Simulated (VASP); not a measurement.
# MnS: the band gap up a ladder of functionals, part 3 of 7

Wanted: bands and gap of MnS from one functional after another. The start cell is built, not measured: it takes the structure of a Materials Project entry for MnSe (space group 225 there), with some of its atoms replaced by other elements, volume scaled by an estimate. LASPH is on for some levels and off for others; the table marks which.

VASP 6.6.1, plane waves and PAW; the level of theory is named at each step.

Still holding for the runs below: The cell holds one magnetic atom, so no antiferromagnetic order fits into it. Experiment finds antiferromagnetic order in this phase (below 150 K, arxiv:1108.4537), so this ferromagnetic run describes another state. The k-mesh is coarse for a metal.

So far. Step 2 (Relaxation of the start cell): It ends with forces that vanish by symmetry and a pressure of -0.05 GPa. Step 3 (Second relaxation): It ends with forces that vanish by symmetry and a pressure of -0.01 GPa. The relaxed cell has a = 5.112 Å (conventional setting).

### 4. Bands with PBE

Level of this step: PBE, spin-polarised from a ferromagnetic start (one magnetic atom a cell); plane waves and PAW (Mn_pv, S) (VASP).

The mesh alone shows little of the dispersion and can miss band extrema, so KPOINTS_OPT adds a path through the symmetry points after the self-consistent cycle.

The input, INCAR:

```
SYSTEM = MnS
PREC = Accurate
ENCUT = 400
EDIFF = 1E-06
NELM = 100
ISMEAR = 0
SIGMA = 0.02
LREAL = .FALSE.
ALGO = Normal
GGA = PE
NBANDS = 22
ISPIN = 2
MAGMOM = 4 0
LMAXMIX = 4
LORBIT = 11
LWAVE = .FALSE.
LCHARG = .FALSE.
KPAR = 4
```

The input, POSCAR:

```
MnS
1.0
    0.0000000000      2.5558353322      2.5558353322
    2.5558353322      0.0000000000      2.5558353322
    2.5558353322      2.5558353322      0.0000000000
Mn S
1 1
Direct
    0.0000000000      0.0000000000      0.0000000000
    0.5000000000      0.5000000000      0.5000000000
```

The input, KPOINTS:

```
Automatic mesh
0
Gamma
5 5 5
0 0 0
```

The input, KPOINTS_OPT:

```
Line mode
16
Line-mode
Reciprocal
  0.00000000   0.00000000   0.00000000 GAMMA
  0.50000000   0.00000000   0.50000000 X

  0.50000000   0.00000000   0.50000000 X
  0.50000000   0.25000000   0.75000000 W

  0.50000000   0.25000000   0.75000000 W
  0.37500000   0.37500000   0.75000000 K

  0.37500000   0.37500000   0.75000000 K
  0.00000000   0.00000000   0.00000000 GAMMA

  0.00000000   0.00000000   0.00000000 GAMMA
  0.50000000   0.50000000   0.50000000 L

  0.50000000   0.50000000   0.50000000 L
  0.62500000   0.25000000   0.62500000 U

  0.62500000   0.25000000   0.62500000 U
  0.50000000   0.25000000   0.75000000 W

  0.50000000   0.25000000   0.75000000 W
  0.50000000   0.50000000   0.50000000 L

  0.50000000   0.50000000   0.50000000 L
  0.37500000   0.37500000   0.75000000 K

  0.62500000   0.25000000   0.62500000 U
  0.50000000   0.00000000   0.50000000 X
```

PAW data sets: Mn_pv and S (PBE family, release 64).

The run is started by

```sh
$ mpirun -np 4 vasp_std
```

The program printed:

```text
[... set-up lines as in an earlier step ...]
 entering main loop
       N       E                     dE             d eps       ncg     rms          rms(c)
DAV:   1     0.139037971281E+03    0.13904E+03   -0.85274E+03   880   0.752E+02
DAV:   2    -0.861272398967E+01   -0.14765E+03   -0.13852E+03   982   0.243E+02
DAV:   3    -0.151853879253E+02   -0.65727E+01   -0.65208E+01  1006   0.573E+01
DAV:   4    -0.152460245927E+02   -0.60637E-01   -0.60624E-01   958   0.567E+00
DAV:   5    -0.152468380698E+02   -0.81348E-03   -0.81346E-03  1012   0.660E-01    0.122E+01
DAV:   6    -0.142456799955E+02    0.10012E+01   -0.50014E+00  1014   0.258E+01    0.110E+01
DAV:   7    -0.140898048784E+02    0.15588E+00   -0.73323E-01   982   0.116E+01    0.592E+00
DAV:   8    -0.140960584768E+02   -0.62536E-02   -0.28769E-02   946   0.125E+00    0.391E+00
DAV:   9    -0.140818665360E+02    0.14192E-01   -0.22171E-02  1114   0.144E+00    0.154E+00
DAV:  10    -0.140935765179E+02   -0.11710E-01   -0.66417E-03   970   0.661E-01    0.392E-01
DAV:  11    -0.140938915849E+02   -0.31507E-03   -0.76911E-04   964   0.209E-01    0.172E-01
DAV:  12    -0.140938879750E+02    0.36100E-05   -0.27709E-04  1012   0.912E-02    0.176E-01
DAV:  13    -0.140939437204E+02   -0.55745E-04   -0.14361E-05   922   0.318E-02    0.101E-01
DAV:  14    -0.140939742865E+02   -0.30566E-04   -0.13518E-05  1040   0.280E-02    0.265E-02
DAV:  15    -0.140939755640E+02   -0.12775E-05   -0.44790E-06   940   0.117E-02    0.575E-03
DAV:  16    -0.140939757036E+02   -0.13960E-06   -0.10746E-07   482   0.198E-03
   1 F= -.14093976E+02 E0= -.14093636E+02  d E =-.678418E-03  mag=     4.5518
 Start KPOINTS_OPT (optional k-point list driver)
k-point batch [1-10\160]
       N       E                     dE             ncg
DAV:   1    -0.595156693015E+03   -0.25222E+04      888
DAV:   2    -0.205158684390E+04   -0.14564E+04      994
DAV:   3    -0.211392655602E+04   -0.62340E+02      958
DAV:   4    -0.211450188423E+04   -0.57533E+00      892
DAV:   5    -0.211450989570E+04   -0.80115E-02      940
DAV:   6    -0.211451007628E+04   -0.18058E-03      916
DAV:   7    -0.211451008116E+04   -0.48768E-05      926
DAV:   8    -0.211451008128E+04   -0.12101E-06      530
[...]
k-point batch [151-160\160]
       N       E                     dE             ncg
DAV:   1    -0.671002220112E+03   -0.73021E+04      888
DAV:   2    -0.209826627492E+04   -0.14273E+04      886
DAV:   3    -0.216140103030E+04   -0.63135E+02     1092
DAV:   4    -0.216207606054E+04   -0.67503E+00      994
DAV:   5    -0.216208619415E+04   -0.10134E-01     1054
DAV:   6    -0.216208644361E+04   -0.24947E-03     1050
DAV:   7    -0.216208645093E+04   -0.73174E-05     1072
DAV:   8    -0.216208645113E+04   -0.19796E-06      764
```

Elapsed: 12 s, on 4 MPI ranks of Intel Xeon 6975P-C (Granite Rapids), shared host; peak memory 0.59 GiB.

From OUTCAR (step 4):

```text
  LATTYP: Found a face centered cubic cell.
 ALAT       =     5.1116706644

The static configuration has the point symmetry O_h .

 Found     10 irreducible k-points:

   k-points           NKPTS =     10   k-points in BZ     NKDIM =     10   number of bands    NBANDS=     22

   NELECT =      19.0000    total number of electrons

 E-fermi :   7.3635

 spin component 1
 k-point     1 :       0.0000    0.0000    0.0000
  band No.  band energies     occupation
    ...
      8       4.0013      1.00000
      9       4.0013      1.00000
     10       5.3329      1.00000
     11       5.3329      1.00000
     12       5.3329      1.00000
     13       9.4304      0.00000
     14      16.0040      0.00000
     15      16.0040      0.00000
     16      16.0040      0.00000
     17      17.9821      0.00000
    ...

 k-point     2 :       0.2000    0.0000    0.0000
  band No.  band energies     occupation
    ...
      8       4.1083      1.00000
      9       4.1083      1.00000
     10       4.7110      1.00000
     11       6.4546      1.00000
     12       6.4546      1.00000
     13      11.0211      0.00000
     14      14.3778      0.00000
     15      15.2140      0.00000
     16      15.2140      0.00000
     17      17.5438      0.00000
    ...

 k-point     3 :       0.4000    0.0000    0.0000
  band No.  band energies     occupation
    ...
      6       2.3248      1.00000
      7       2.3248      1.00000
      8       4.4407      1.00000
      9       4.4407      1.00000
     10       4.8511      1.00000
     11       7.6792      0.00000
     12       7.6792      0.00000
     13      10.3930      0.00000
     14      13.0723      0.00000
     15      13.0724      0.00000
    ...

 k-point     4 :       0.2000    0.2000    0.0000
  band No.  band energies     occupation
    ...
      8       3.6931      1.00000
      9       4.0989      1.00000
     10       5.4244      1.00000
     11       5.4244      1.00000
     12       5.7960      1.00000
     13      11.8528      0.00000
     14      13.8479      0.00000
     15      14.0760      0.00000
     16      16.0951      0.00000
     17      16.0951      0.00000
    ...

  Total       -0.1282117     -0.1282117     -0.1282117     -0.0000000     -0.0000000      0.0000000
  in kB       -6.1519041     -6.1519041     -6.1519041     -0.0000000     -0.0000000      0.0000000
  external PRESSURE =      -6.1519041 kB  Pullay stress =       0.0000000 kB

  energy-cutoff  :      400.00
  volume of cell :       33.39
      direct lattice vectors                 reciprocal lattice vectors
     0.000000000  2.555835332  2.555835332    -0.195630757  0.195630757  0.195630757
     2.555835332  0.000000000  2.555835332     0.195630757 -0.195630757  0.195630757
     2.555835332  2.555835332  0.000000000     0.195630757  0.195630757 -0.195630757

 POSITION                                       TOTAL-FORCE (eV/Angst)
 -----------------------------------------------------------------------------------
      0.00000      0.00000      0.00000         0.000000      0.000000      0.000000
      2.55584      2.55584      2.55584        -0.000000      0.000000     -0.000000
 -----------------------------------------------------------------------------------
    total drift:                                0.000000     -0.000000     -0.000000

  FREE ENERGIE OF THE ION-ELECTRON SYSTEM (eV)
  ---------------------------------------------------
  free  energy   TOTEN  =       -14.0939757036 eV

  energy  without entropy=      -14.0932972858  energy(sigma->0) =      -14.09363649

 total charge
# of ion       s       p       d       tot
------------------------------------------
    1        0.224   6.181   4.957  11.362
    2        1.328   2.408   0.000   3.736
--------------------------------------------------
tot          1.553   8.589   4.957  15.099

 magnetization (x)
# of ion       s       p       d       tot
------------------------------------------
    1        0.051   0.042   4.053   4.145
    2        0.027   0.061   0.000   0.088
--------------------------------------------------
tot          0.078   0.102   4.053   4.233

[... 3 parts as in an earlier step ...]

[... 11 further parts left out ...]
```

This step gave:

```
SCF cycles                                        : 16
bands                                             : 22
irreducible k-points                              : 10
Fermi energy                                      : 7.364 eV
pressure                                          : -0.6152 GPa
moment of the cell, from the last line of the log : 4.552 μB
```

Spin up. Electronic bands along the path, in eV, zero at the Fermi level; # counts the bands kept:

```csv
point,#5,#6,#7,#8,#9,#10,#11,#12
Γ,-3.36,-2.03,-2.03,-2.03,2.07,8.64,8.64,8.64
0.47 of the way,-3.24,-1.99,-1.99,-1.53,4.19,6.44,6.64,8.94
X,-3.08,-2.71,-2.71,-2.17,0.91,5.47,10.56,12.44
0.53 of the way,-2.71,-2.66,-2.50,-2.11,2.37,5.93,9.11,9.36
W,-2.69,-2.69,-2.38,-2.07,4.36,6.84,7.21,7.21
0.53 of the way,-2.77,-2.56,-2.22,-1.77,3.34,6.39,8.15,8.18
K,-2.79,-2.52,-2.18,-1.42,2.61,6.28,8.62,9.17
0.53 of the way,-3.01,-2.30,-1.91,0.15,4.65,6.52,6.64,6.95
Γ,-3.36,-2.03,-2.03,-2.03,2.07,8.64,8.64,8.64
0.53 of the way,-3.14,-2.64,-0.43,-0.43,3.73,7.03,7.03,7.26
L,-2.86,-2.46,0.53,0.53,2.78,5.35,5.35,9.10
0.47 of the way,-2.86,-2.52,-0.90,-0.16,3.68,5.27,6.59,8.61
U,-2.79,-2.52,-2.18,-1.42,2.61,6.28,8.62,9.17
0.53 of the way,-2.77,-2.57,-2.24,-1.83,3.51,6.43,7.94,8.06
W,-2.69,-2.69,-2.38,-2.07,4.36,6.84,7.21,7.21
0.47 of the way,-2.88,-2.55,-1.33,-0.78,4.52,4.77,7.44,8.14
L,-2.86,-2.46,0.53,0.53,2.78,5.35,5.35,9.10
0.53 of the way,-2.85,-2.53,-1.15,-0.32,3.60,5.52,6.91,8.43
K,-2.79,-2.52,-2.18,-1.42,2.61,6.28,8.62,9.17
jump to U,-2.79,-2.52,-2.18,-1.42,2.61,6.28,8.62,9.17
0.53 of the way,-2.73,-2.67,-2.49,-2.16,1.45,5.65,9.94,11.17
X,-3.08,-2.71,-2.71,-2.17,0.91,5.47,10.56,12.44
```

Of the projections kept (Mn, S), the largest for each band there; the rest of the weight can lie on other orbitals:

```csv
point,#5,#6,#7,#8,#9,#10,#11,#12
Γ,Mn 1.00,S 0.95,S 0.95,S 0.95,S 0.55,Mn 1.00,Mn 1.00,Mn 1.00
X,Mn 1.00,Mn 1.00,Mn 1.00,Mn 0.95,Mn 0.89,Mn 1.00,S 0.80,Mn 0.61
W,Mn 0.91,Mn 0.91,Mn 0.96,Mn 0.92,Mn 0.58,Mn 0.85,S 0.60,S 0.60
K,Mn 1.00,Mn 0.96,Mn 0.95,Mn 0.72,Mn 0.80,Mn 0.55,S 0.79,Mn 0.73
Γ,Mn 1.00,S 0.95,S 0.95,S 0.95,S 0.55,Mn 1.00,Mn 1.00,Mn 1.00
L,Mn 1.00,Mn 0.96,Mn 0.57,Mn 0.57,Mn 0.54,Mn 1.00,Mn 1.00,S 0.51
```

Spin down. The electronic bands at the labelled points (eV, zero at the Fermi level; # counts the bands kept):

```csv
point,#1,#2,#3,#4,#5,#6,#7
Γ,-1.83,-1.83,-1.83,0.08,0.08,0.08,0.16
0.47 of the way,-4.69,-2.86,-2.86,-0.51,0.37,1.22,1.22
X,-5.99,-3.45,-3.45,-1.14,0.63,1.42,1.42
0.53 of the way,-5.75,-4.24,-4.09,-0.19,0.94,1.32,1.42
W,-5.14,-5.14,-4.49,0.85,0.85,1.10,1.42
0.53 of the way,-5.47,-5.09,-3.99,0.31,1.18,1.29,1.42
K,-5.57,-5.16,-3.65,0.05,1.27,1.43,1.43
0.53 of the way,-4.92,-3.44,-3.23,0.51,0.67,0.93,1.16
Γ,-1.83,-1.83,-1.83,0.08,0.08,0.08,0.16
0.53 of the way,-4.99,-3.11,-3.11,0.62,0.62,0.67,1.98
L,-6.84,-3.68,-3.68,1.15,1.15,1.36,3.26
0.47 of the way,-6.46,-4.28,-3.69,0.86,1.16,1.26,2.17
U,-5.57,-5.16,-3.65,0.05,1.27,1.43,1.43
0.53 of the way,-5.44,-5.08,-4.08,0.37,1.15,1.25,1.42
W,-5.14,-5.14,-4.49,0.85,0.85,1.10,1.42
0.47 of the way,-6.19,-4.54,-3.82,0.88,0.94,1.31,1.95
L,-6.84,-3.68,-3.68,1.15,1.15,1.36,3.26
0.53 of the way,-6.34,-4.43,-3.69,0.78,1.16,1.25,2.03
K,-5.57,-5.16,-3.65,0.05,1.27,1.43,1.43
jump to U,-5.57,-5.16,-3.65,0.05,1.27,1.43,1.43
0.53 of the way,-5.90,-4.05,-3.51,-0.74,0.86,1.38,1.42
X,-5.99,-3.45,-3.45,-1.14,0.63,1.42,1.42
```

Of the projections kept (Mn, S), the largest for each band there; the rest of the weight can lie on other orbitals:

```csv
point,#1,#2,#3,#4,#5,#6,#7
Γ,S 0.96,S 0.96,S 0.96,Mn 1.00,Mn 1.00,Mn 1.00,Mn 1.00
X,S 0.83,S 0.90,S 0.90,Mn 1.00,Mn 1.00,Mn 1.00,Mn 1.00
W,S 0.80,S 0.80,S 0.69,Mn 0.94,Mn 0.94,Mn 1.00,Mn 1.00
K,S 0.81,S 0.72,S 0.75,Mn 0.95,Mn 1.00,Mn 0.98,Mn 0.98
Γ,S 0.96,S 0.96,S 0.96,Mn 1.00,Mn 1.00,Mn 1.00,Mn 1.00
L,S 0.66,S 0.62,S 0.62,Mn 1.00,Mn 1.00,Mn 0.97,Mn 0.78
```

There is no gap at this level.

Spin up: of the bands kept, 2 cross the Fermi level on this path. Spin down: of the bands kept, 1 crosses the Fermi level on this path.

[end of part 3 of 7]

[Lines on the potential files, build, host, timing and source positions are cut from VASP's logs without a mark.]

[Logs are printed without paths, hosts, clocks, repeated set-up lines and the standing remarks that a program may print on its own settings, such as how far it seeks lower states.]

[Hosts, paths, dates, database ids (printed as entryN), source tags and the programs' standing remarks are cut or masked in the printed files.]

[A measured line is paired with the nearest computed mode of its activity, which favours agreement.]

[In band tables of VASP the shares of atoms and orbitals are scaled to a sum of 1 inside the atoms' spheres.]
